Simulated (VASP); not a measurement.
Set up this calculation in VASP 6.6.1, as the native input.

```yaml
Task: single point
Functional: PBE
Potentials_or_basis: VASP PAW PBE potentials, release 64 (Si, Cl)
Cutoff: 500 eV
k_mesh: 4 × 4 × 4
Occupations: gaussian, width 0.2 eV
Spin: no spin polarisation
Dipole_correction: no
Further_INCAR_settings: ALGO = Normal; EDIFF = 1e-06; NBANDS = 20
```

The structure of Si4Cl lies in POSCAR:

```
Si4Cl
1.0
   -2.9213169338      2.9213169338      2.9213169338
    2.9213169338     -2.9213169338      2.9213169338
    2.9213169338      2.9213169338     -2.9213169338
Si Cl
4 1
Direct
    0.0000000000      0.0000000000      0.5005154400
    0.5005154400      0.0000000000      0.0000000000
    0.0000000000      0.5005154400      0.0000000000
    0.4994845600      0.4994845600      0.4994845600
    0.0000000000      0.0000000000      0.0000000000
```

The cell was generated, and may not be a known phase.

The input as run:

INCAR

```
SYSTEM = Si4Cl
PREC = Accurate
ENCUT = 500
EDIFF = 1E-6
ISMEAR = 0
SIGMA = 0.2
LREAL = .False.
LASPH = .True.
NELM = 120
ALGO = Normal
ISIF = 2
LWAVE = .False.
LCHARG = .False.
GGA = PE
NBANDS = 20
GGA_COMPAT = .False.
```

KPOINTS

```
regular mesh
0
Gamma
  4 4 4
  0 0 0
```

Potentials or basis: VASP PAW PBE potentials, release 64 (Si, Cl).

Launch:

```bash
$ cat potpaw_PBE.64/Si/POTCAR potpaw_PBE.64/Cl/POTCAR > POTCAR
$ mpirun -np 1 vasp_std > vasp.out
```

Results of the run:

```
Pressure               : -0.1 GPa
Largest force          : 0.011 eV/Å
Band gap on the k mesh : zero (an odd number of electrons rules out a gap without spin polarisation)
```

Caveat: the k points lie up to 0.38 Å⁻¹ apart, too coarse for converged energies and pressures of a metal; an odd number of electrons without spin polarisation forces a metal; a magnetic or distorted state may lie lower.

Run time: 16 s on 1 thread of Intel(R) Xeon(R) Platinum 8259CL CPU @ 2.50GHz (Skylake/Cascade Lake), with other jobs on the host, peak memory 0.22 GiB.
